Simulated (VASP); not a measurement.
Wanted: the native input for a VASP 6.6.1 run.

```yaml
Task: single point
Functional: r2SCAN
Potentials_or_basis: VASP PAW PBE potentials, release 64 (Ca_sv, C)
Cutoff: 520 eV
k_mesh: 8 × 8 × 8
Occupations: gaussian, width 0.05 eV
Spin: no spin polarisation
Dipole_correction: no
Further_INCAR_settings: ALGO = Normal; EDIFF = 1e-06; NBANDS = 16
```

Crystal: CaC2.

```
Ca C
1.0
    -1.94828    2.51212    2.53521
     1.94828   -2.51212    2.53521
     1.94828    2.51212   -2.53521
Ca C
1 2
Direct
  0.00000 0.00000 0.00000
  0.37124 0.50000 0.87124
  0.62876 0.50000 0.12876
```

This cell differs from its parent crystal: ratio of the length along z to the lengths across it x 0.92, volume and fractional coordinates fixed.

One way to write it, as run:

POSCAR

```
CaC2
1.0
   -1.9482812304      2.5121214270      2.5352138737
    1.9482812304     -2.5121214270      2.5352138737
    1.9482812304      2.5121214270     -2.5352138737
Ca C
1 2
Direct
    0.0000000000      0.0000000000      0.0000000000
    0.3712390700      0.5000000000      0.8712390700
    0.6287609300      0.5000000000      0.1287609300
```

INCAR.step1

```
SYSTEM = CaC2
PREC = Accurate
ENCUT = 520
ISMEAR = 0
SIGMA = 0.05
LREAL = .FALSE.
LASPH = .TRUE.
NELM = 80
NBANDS = 16
GGA = PE
ALGO = Normal
EDIFF = 1E-4
LWAVE = .TRUE.
LCHARG = .FALSE.
```

INCAR.step2

```
SYSTEM = CaC2
PREC = Accurate
ENCUT = 520
EDIFF = 1E-6
ISMEAR = 0
SIGMA = 0.05
LREAL = .FALSE.
LASPH = .TRUE.
NELM = 80
ALGO = Normal
ISIF = 2
LWAVE = .FALSE.
LCHARG = .FALSE.
METAGGA = R2SCAN
LMIXTAU = .TRUE.
NBANDS = 16
ISTART = 1
```

KPOINTS

```
Automatic mesh
0
G
  8 8 8
  0 0 0
```

Potentials or basis: VASP PAW PBE potentials, release 64 (Ca_sv, C).

The run is started by

```console
$ cat potpaw_PBE.64/Ca_sv/POTCAR potpaw_PBE.64/C/POTCAR > POTCAR
$ cp INCAR.step1 INCAR
$ mpirun -np 1 vasp_std > vasp.out
$ cp INCAR.step2 INCAR
$ mpirun -np 1 vasp_std > vasp.out
```

It gave:

- Pressure: -3.5 GPa
- Largest force: 2.816 eV/Å
- Band gap on the k mesh: 2.49 eV (least direct gap 2.58 eV)

Caveat: the stress differs along the axes, from -15 to 7 GPa; the PAW data sets were made with another functional, which shifts forces and pressure a little.

Wall time 2.9 min on 1 thread of AMD EPYC 9R45 96-Core Processor (Zen 5), with other jobs on the host, peak memory 0.19 GiB.
